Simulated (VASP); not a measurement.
# In3Ga (Fm-3m) in VASP: notebook

Runs on In3Ga. Level: PBEsol+D3(BJ). Tasks: single point.

Program: VASP 6.6.1. These are calculated values, not measurements. Logs are shortened: lines on timing, memory, paths and dates and some standing lists are left out, and cuts for length are marked.

## Step 1: The cell of the first run

Symmetry: Fm-3m, No. 225, cubic system. Conventional cell: a = 7.331 Å, b = 7.331 Å, c = 7.331 Å, α = 90.00°, β = 90.00°, γ = 90.00°. Within 4.2 Å of In (site symmetry -43m) lie 10 In at 3.17 to 3.67 Å and 4 Ga at 3.17 Å. Within 4.2 Å of In (site symmetry m-3m) lie 8 In at 3.17 Å and 6 Ga at 3.67 Å. Within 4.2 Å of Ga (site symmetry m-3m) lie 14 In at 3.17 to 3.67 Å.

## Step 2: Single point, PBEsol+D3(BJ)

Contents of INCAR:

```
SYSTEM = In3Ga
PREC = Accurate ; ENCUT = 520
EDIFF = 1E-6 ; ISMEAR = 1
SIGMA = 0.25 ; LREAL = .FALSE.
LASPH = .TRUE. ; NELM = 60
ALGO = Normal ; ISIF = 2
LWAVE = .FALSE. ; LCHARG = .TRUE.
GGA = PS ; IVDW = 12
LELF = .TRUE. ; LVHAR = .TRUE.
NBANDS = 34 ; ISYM = 0
```

Contents of KPOINTS:

```
Automatic mesh
0
Gamma
  4 4 4
  0.5 0.5 0.5
```

Contents of POSCAR:

```
In3Ga
1.0
    0.0000000000      3.6656410000      3.6656410000
    3.6656410000      0.0000000000      3.6656410000
    3.6656410000      3.6656410000      0.0000000000
In Ga
3 1
Direct
    0.2500000000      0.2500000000      0.2500000000
    0.7500000000      0.7500000000      0.7500000000
    0.5000000000      0.5000000000      0.5000000000
    0.0000000000      0.0000000000      0.0000000000
```

Potentials or basis: VASP PAW PBE potentials, release 64 (In_d, Ga_d).

The run is started by

```console
> cat potpaw_PBE.64/In_d/POTCAR potpaw_PBE.64/Ga_d/POTCAR > POTCAR
> mpirun -np 1 vasp_std > vasp.out
```

OUTCAR:

```text
SYSTEM = In3Ga
   PREC = Accurate
   ENCUT = 520
   EDIFF = 1E-6
   ISMEAR = 1
   LREAL = .FALSE.
   LASPH = .TRUE.
   NELM = 60
   ISIF = 2
   GGA = PS
   IVDW = 12
   ISYM = 0
 IVDW          = 12

 ion  position               nearest neighbor table
   1  0.250  0.250  0.250-   4 3.17   4 3.17   4 3.17   3 3.17   4 3.17   3 3.17   3 3.17   3 3.17
                             2 3.67   2 3.67   2 3.67   2 3.67   2 3.67   2 3.67
   2  0.750  0.750  0.750-   3 3.17   3 3.17   3 3.17   3 3.17   4 3.17   4 3.17   4 3.17   4 3.17
                             1 3.67   1 3.67   1 3.67   1 3.67   1 3.67   1 3.67
   3  0.500  0.500  0.500-   1 3.17   1 3.17   1 3.17   1 3.17   2 3.17   2 3.17   2 3.17   2 3.17

   4  0.000  0.000  0.000-   2 3.17   2 3.17   2 3.17   1 3.17   2 3.17   1 3.17   1 3.17   1 3.17

IMPORTANT INFORMATION: All symmetrisations will be switched off!
NOSYMM: (Re-)initialisation of all symmetry stuff for point group C_1.

----------------------------------------------------------------------------------------

                                     Primitive cell

  volume of cell :      98.5099

  direct lattice vectors                    reciprocal lattice vectors
     0.000000000  3.665641000  3.665641000    -0.136401792  0.136401792  0.136401792
     3.665641000  0.000000000  3.665641000     0.136401792 -0.136401792  0.136401792
     3.665641000  3.665641000  0.000000000     0.136401792  0.136401792 -0.136401792

  length of vectors
     5.183999217  5.183999217  5.183999217     0.236254833  0.236254833  0.236254833

  position of ions in fractional coordinates (direct lattice)
     0.250000000  0.250000000  0.250000000
     0.750000000  0.750000000  0.750000000
     0.500000000  0.500000000  0.500000000
     0.000000000  0.000000000  0.000000000

  ion indices of the primitive-cell ions
   primitive index   ion index
                 1           1
                 2           2
                 3           3
                 4           4

----------------------------------------------------------------------------------------

 KPOINTS: Automatic mesh

Automatic generation of k-mesh.
 Grid dimensions read from file:
 generate k-points for:    4    4    4

 Generating k-lattice:

  Cartesian coordinates                     Fractional coordinates (reciprocal lattice)
    -0.034100448  0.034100448  0.034100448     0.250000000  0.000000000  0.000000000
     0.034100448 -0.034100448  0.034100448     0.000000000  0.250000000  0.000000000
     0.034100448  0.034100448 -0.034100448     0.000000000  0.000000000  0.250000000

  Length of vectors
     0.059063708  0.059063708  0.059063708

  Shift w.r.t. Gamma in fractional coordinates (k-lattice)
     0.500000000  0.500000000  0.500000000

 Subroutine IBZKPT returns following result:
 ===========================================

 Found    128 irreducible k-points:

 Following reciprocal coordinates:
            Coordinates               Weight
  0.125000  0.125000  0.125000      2.000000
  0.125000  0.000000  0.000000      2.000000
  0.000000  0.000000 -0.125000      2.000000
  0.000000  0.125000  0.000000      2.000000
  0.375000  0.125000  0.125000      2.000000
  0.125000  0.375000  0.125000      2.000000
[... 16 lines left out ...]
  0.000000  0.500000 -0.125000      2.000000
  0.500000  0.000000 -0.125000      2.000000
 [... further k-points ...]
   k-points           NKPTS =    128   k-points in BZ     NKDIM =    128   number of bands    NBANDS=     34
   number of dos      NEDOS =    301   number of ions     NIONS =      4
   total plane-waves  NPLWV =  64000
   dimension x,y,z NGX =    40 NGY =   40 NGZ =   40
   dimension x,y,z NGXF=    80 NGYF=   80 NGZF=   80
   ions per type =               3   1
   NGX,Y,Z   is equivalent  to a cutoff of  12.83, 12.83, 12.83 a.u.
   NGXF,Y,Z  is equivalent  to a cutoff of  25.66, 25.66, 25.66 a.u.
 SYSTEM =  In3Ga
   PREC   = accura    normal or accurate (medium, high low for compatibility)
   ISTART =      0    job   : 0-new  1-cont  2-samecut
   ICHARG =      2    charge: 1-file 2-atom 10-const
   ISPIN  =      1    spin polarized calculation?
   LNONCOLLINEAR =      F non collinear calculations
   LSORBIT =      F    spin-orbit coupling
   LASPH  =      T    aspherical Exc in radial PAW
   ENCUT  =  520.0 eV  38.22 Ry    6.18 a.u.   9.64  9.64  9.64*2*pi/ulx,y,z
   NELM   =     60;   NELMIN=  2; NELMDL= -5     # of ELM steps
   EDIFF  = 0.1E-05   stopping-criterion for ELM
   LREAL  =      F    real-space projection
   EDIFFG = 0.1E-04   stopping-criterion for IOM
   NSW    =      0    number of steps for IOM
   IBRION =     -1    ionic relax: 0-MD 1-quasi-New 2-CG
   NFREE  =      0    steps in history (QN), initial steepest desc. (CG)
   ISIF   =      2    stress and relaxation
   ISYM   =      0    0-nonsym 1-usesym 2-fastsym
   POTIM  = 0.5000    time-step for ionic-motion
   TEBEG  =    0.0;   TEEND  =   0.0 temperature during run
   PSTRESS=    0.0 pullay stress
   NELECT =      52.0000    total number of electrons
   NUPDOWN=      -1.0000    fix difference up-down
   EMIN   =  10.00;   EMAX   =-10.00  energy-range for DOS
   EFERMI =   0.00;   METHOD = LEGACY
   ISMEAR =     1;   SIGMA  =   0.25  broadening in eV -4-tet -1-fermi 0-gaus
   EFERMI_NEDOS =   21; number of points for ismear=-14 and -15
   IALGO  =     38    algorithm
   IMIX   =      4    mixing-type and parameters
     AMIX     =   0.40;   BMIX     =  1.00
     AMIX_MAG =   1.60;   BMIX_MAG =  1.00
  volume/ion in A,a.u.               =      24.63       166.19
  Fermi-wavevector in a.u.,A,eV,Ry     =   1.323070  2.500239 23.817177  1.750513
  Thomas-Fermi vector in A             =   2.452705
   LORBIT       =      0    0 simple, 1 ext, 2 COOP (PROOUT), +10 PAW based schemes
   GGA     = PS    functional components
   LHFCALC =     F    Hartree Fock is set to
   AEXX    =    0.0000 exact exchange contribution
   IVDW    =    12    specifies the selected vdW correction
   LEPSILON=     F    determine dielectric tensor
   LRPA    =     F    only Hartree local field effects (RPA)
 non-spin polarized calculation
 Methfessel and Paxton  Order N= 1 SIGMA  =   0.25
  energy-cutoff  :      520.00
  volume of cell :       98.51
 maximum number of plane-waves:      2691
   NGX = 19   NGY = 19   NGZ = 19

 number of electron      52.0000018 magnetization

 Free energy of the ion-electron system (eV)
  ---------------------------------------------------
  ext. energy  EPLUGINS =         0.00000000
  ---------------------------------------------------
  free energy    TOTEN  =       -12.10089642 eV

  energy without entropy =      -12.10778788  energy(sigma->0) =      -12.10319357

 E-fermi :   6.9032     XC(G=0): -10.5017

 val. band max:        6.7478746805   @ k =   0.0000   0.1250   0.0000
 cond. band min:       7.0589910629   @ k =   0.5000  -0.2500  -0.3750
 fundamental gap:      0.3111163824
 Fermi energy:         6.9032043762

 k-point     1 :       0.1250    0.1250    0.1250
  band No.  band energies     occupation
      1      -7.9881      2.00000
      2      -7.9881      2.00000
      3      -7.9741      2.00000
      4      -7.9734      2.00000
      5      -7.9734      2.00000
      6      -7.7504      2.00000
[... 26 lines left out ...]
     33       9.7468     -0.00000
     34      12.8259      0.00000

 k-point     2 :       0.1250    0.0000    0.0000
  band No.  band energies     occupation
      1      -7.9881      2.00000
      2      -7.9881      2.00000
      3      -7.9741      2.00000
      4      -7.9734      2.00000
      5      -7.9734      2.00000
      6      -7.7504      2.00000
[... 26 lines left out ...]
     33       9.7468     -0.00000
     34      12.8259      0.00000

 k-point     3 :       0.0000    0.0000   -0.1250
  band No.  band energies     occupation
      1      -7.9881      2.00000
      2      -7.9881      2.00000
      3      -7.9741      2.00000
      4      -7.9734      2.00000
      5      -7.9734      2.00000
      6      -7.7504      2.00000
[... 26 lines left out ...]
     33       9.7468     -0.00000
     34      12.8259      0.00000

 k-point     4 :       0.0000    0.1250    0.0000
  band No.  band energies     occupation
      1      -7.9881      2.00000
      2      -7.9881      2.00000
      3      -7.9741      2.00000
      4      -7.9734      2.00000
      5      -7.9734      2.00000
      6      -7.7504      2.00000
[... 26 lines left out ...]
     33       9.7468     -0.00000
     34      12.8259      0.00000

 k-point     5 :       0.3750    0.1250    0.1250
  band No.  band energies     occupation
      1      -7.9835      2.00000
      2      -7.9827      2.00000
      3      -7.9789      2.00000
      4      -7.9663      2.00000
      5      -7.9595      2.00000
      6      -7.7891      2.00000
[... 621 lines left out ...]
 k-point    22 :       0.1250    0.5000    0.0000
  band No.  band energies     occupation
      1      -7.9855      2.00000
      2      -7.9834      2.00000
      3      -7.9744      2.00000
      4      -7.9514      2.00000
      5      -7.9511      2.00000
      6      -7.7933      2.00000
[... 26 lines left out ...]
     33      12.5530      0.00000
     34      14.0306      0.00000

 k-point    23 :       0.0000    0.5000   -0.1250
  band No.  band energies     occupation
      1      -7.9855      2.00000
      2      -7.9834      2.00000
      3      -7.9744      2.00000
      4      -7.9514      2.00000
      5      -7.9511      2.00000
      6      -7.7933      2.00000
[... 26 lines left out ...]
     33      12.5530      0.00000
     34      14.0362      0.00000

 k-point    24 :       0.5000    0.0000   -0.1250
  band No.  band energies     occupation
      1      -7.9855      2.00000
      2      -7.9834      2.00000
      3      -7.9744      2.00000
      4      -7.9514      2.00000
      5      -7.9511      2.00000
      6      -7.7933      2.00000
[... 26 lines left out ...]
     33      12.5530      0.00000
     34      14.0310      0.00000

 [... further k-points ...]

------------------------ aborting loop because EDIFF is reached ----------------------------------------

 Edisp (eV)   -1.35766

 E8    (eV) :    -0.9746

  FORCE on cell =-STRESS in cart. coord.  units (eV):
  Direction    XX          YY          ZZ          XY          YZ          ZX
  --------------------------------------------------------------------------------------
  -------------------------------------------------------------------------------------
  Total      -2.27724    -2.27719    -2.27720    -0.00000     0.00003     0.00003
  in kB     -37.03725   -37.03650   -37.03660    -0.00003     0.00044     0.00047
  external pressure =      -37.04 kB  Pullay stress =        0.00 kB

 VOLUME and BASIS-vectors are now :
 -----------------------------------------------------------------------------
  energy-cutoff  :      520.00
  volume of cell :       98.51
      direct lattice vectors                 reciprocal lattice vectors
     0.000000000  3.665641000  3.665641000    -0.136401792  0.136401792  0.136401792
     3.665641000  0.000000000  3.665641000     0.136401792 -0.136401792  0.136401792
     3.665641000  3.665641000  0.000000000     0.136401792  0.136401792 -0.136401792

 POSITION                                       TOTAL-FORCE (eV/Angst)
 -----------------------------------------------------------------------------------
      1.83282      1.83282      1.83282        -0.000002      0.000002      0.000007
      5.49846      5.49846      5.49846        -0.000002     -0.000003     -0.000004
      3.66564      3.66564      3.66564         0.000007      0.000000     -0.000003
      0.00000      0.00000      0.00000        -0.000003      0.000000      0.000000
 -----------------------------------------------------------------------------------
    total drift:                               -0.000000     -0.000004      0.000001

  FREE ENERGIE OF THE ION-ELECTRON SYSTEM (eV)
  ---------------------------------------------------
  free  energy   TOTEN  =       -13.4585546406 eV

  energy  without entropy=      -13.4654460957  energy(sigma->0) =      -13.46085179
```

It took 4.1 min on 1 thread of AMD EPYC 9R45 (Zen 5), shared host; peak memory 0.47 GiB.

What came out:

```
Free energy                : -13.4586 eV
Pressure                   : -3.7 GPa
Band gap on the k mesh     : zero (bands 26 and 27 overlap by 0.81 eV)
Dispersion energy per atom : -0.339 eV
```

Caveat: the k points lie up to 0.37 Å⁻¹ apart, too coarse for converged energies and pressures of a metal; three body term missing; the PAW data sets were made with another functional, which shifts forces and pressure a little; spin-orbit coupling is left out, which moves the levels of the heavy elements.

## Step 3: Single point, PBEsol+D3(BJ)

Contents of INCAR:

```
SYSTEM = In3Ga
ALGO     = Normal         ! electronic algorithm
EDIFF    = 1E-7           ! SCF threshold, eV
ENCUT    = 520            ! plane-wave cutoff, eV
GGA      = PS             ! functional
ISIF     = 2              ! what is computed and relaxed
ISMEAR   = 1              ! smearing method
ISYM     = 0            
IVDW     = 12             ! dispersion correction
LASPH    = .TRUE.         ! aspherical terms in the spheres
LCHARG   = .FALSE.        ! write CHGCAR
LREAL    = .FALSE.        ! projectors in reciprocal space
LWAVE    = .FALSE.        ! write WAVECAR
NBANDS   = 34             ! bands
NELM     = 80             ! most SCF steps
PREC     = Accurate       ! precision mode
SIGMA    = 0.15           ! smearing width, eV
```

KPOINTS is that of step 2.

POSCAR is that of step 2.

Potentials or basis: VASP PAW PBE potentials, release 64 (In_d, Ga_d).

The run is started by

```console
> cat potpaw_PBE.64/In_d/POTCAR potpaw_PBE.64/Ga_d/POTCAR > POTCAR
> mpirun -np 1 vasp_std > vasp.out
```

Run time: 4.4 min. Hardware: 1 thread of AMD EPYC 9R45 (Zen 5), shared host; peak memory 0.47 GiB.

The run converged. Its results:

* Free energy: -13.4626 eV
* Pressure: -3.6 GPa
* Band gap on the k mesh: zero (bands 26 and 27 overlap by 0.81 eV)
* Dispersion energy per atom: -0.339 eV

Levels at points of the mesh, in eV from the Fermi level:
| k point | band 23 | band 24 | band 25 | band 26 | band 27 | band 28 | band 29 | band 30 |
| --- | --- | --- | --- | --- | --- | --- | --- | --- |
| (0.12, 0.12, 0.12) | -2.56 | -0.61 | -0.61 | -0.58 | -0.16 | 0.83 | 0.83 | 1.05 |

Caveat: the k points lie up to 0.37 Å⁻¹ apart, too coarse for converged energies and pressures of a metal; three body term missing; the PAW data sets were made with another functional, which shifts forces and pressure a little; spin-orbit coupling is left out, which moves the levels of the heavy elements.

## Step 4: Single point, PBEsol+D3(BJ)

Contents of INCAR:

```
SYSTEM = In3Ga
ALGO = Normal
EDIFF = 1E-6
ENCUT = 520
GGA = PS
ISIF = 2
ISMEAR = 1
ISYM = 0
IVDW = 12
LASPH = .True.
LCHARG = .True.
LELF = .True.
LREAL = .False.
LVHAR = .True.
LWAVE = .False.
NBANDS = 34
NELM = 60
PREC = Accurate
SIGMA = 0.1
```

KPOINTS is that of step 3.

POSCAR is that of step 3.

The run is started by

```console
> cat potpaw_PBE.64/In_d/POTCAR potpaw_PBE.64/Ga_d/POTCAR > POTCAR
> mpirun -np 1 vasp_std > vasp.out
```

Wall time 3.9 min (1 thread of AMD EPYC 9R45 (Zen 5), shared host); peak memory 0.47 GiB.

The run converged. Its results:

* Free energy: -13.4651 eV
* Pressure: -3.7 GPa
* Band gap on the k mesh: zero (bands 26 and 27 overlap by 0.81 eV)
* Dispersion energy per atom: -0.339 eV

Levels at points of the mesh, in eV from the Fermi level:
```tsv
k point	band 24	band 25	band 26	band 27	band 28	band 29
(0.12, 0.12, 0.12)	-0.52	-0.52	-0.50	-0.08	0.92	0.92
```

Caveat: the k points lie up to 0.37 Å⁻¹ apart, too coarse for converged energies and pressures of a metal; three body term missing; the PAW data sets were made with another functional, which shifts forces and pressure a little; spin-orbit coupling is left out, which moves the levels of the heavy elements.

(Continued in part 2 of 2.)

The gap in the log of VASP goes by the Fermi energy; the results here count the filled bands.